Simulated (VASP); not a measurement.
Set up this calculation in VASP 6.6.1, as the native input.

```
Task                   : single point
Functional             : LDA
Potentials or basis    : VASP PAW LDA potentials, release 64 (Zr_sv, Fe, Co)
Cutoff                 : 520 eV
k mesh                 : 8 × 8 × 8
Occupations            : gaussian, width 0.1 eV
Spin                   : no spin polarisation
Dipole correction      : no
Further INCAR settings : ALGO = Normal; EDIFF = 1e-07; NBANDS = 42
```

The structure of Zr4FeCo lies in POSCAR:

```
Zr4FeCo
1.0
   -3.0408568473      3.0408568473      2.9187353875
    3.0408568473     -3.0408568473      2.9187353875
    3.0408568473      3.0408568473     -2.9187353875
Zr Fe Co
4 1 1
Direct
    0.9613976110      0.4613976110      0.9227952220
    0.5386023890      0.0386023890      0.0772047780
    0.0386023890      0.9613976110      0.5000000000
    0.4613976110      0.5386023890      0.5000000000
    0.5000000000      0.5000000000      0.0000000000
    0.0000000000      0.0000000000      0.0000000000
```

This cell differs from its parent crystal: functional LDA, strained.

The input as run:

INCAR

```
SYSTEM = Zr4FeCo
PREC = Accurate
ENCUT = 520
EDIFF = 1E-7
ISMEAR = 0
SIGMA = 0.1
LREAL = .FALSE.
LASPH = .TRUE.
NELM = 100
ALGO = Normal
ISIF = 2
LWAVE = .FALSE.
LCHARG = .FALSE.
NBANDS = 42
```

KPOINTS

```
regular mesh
0
G
  8 8 8
  0 0 0
```

Potentials or basis: VASP PAW LDA potentials, release 64 (Zr_sv, Fe, Co).

Command:

```bash
$ cat potpaw_LDA.64/Zr_sv/POTCAR potpaw_LDA.64/Fe/POTCAR potpaw_LDA.64/Co/POTCAR > POTCAR
$ mpirun -np 1 vasp_std > vasp.out
```

It gave:

* Pressure: 2.3 GPa
* Largest force: 1.191 eV/Å

Caveat: the cell differs from its parent crystal (functional LDA, strained); forces of over 1 eV/Å act on the atoms, so gaps and moduli don't describe the material at rest.

Run time: 3 min on 1 thread of Intel(R) Xeon(R) 6975P-C (Granite Rapids), with other jobs on the host, peak memory 0.37 GiB.
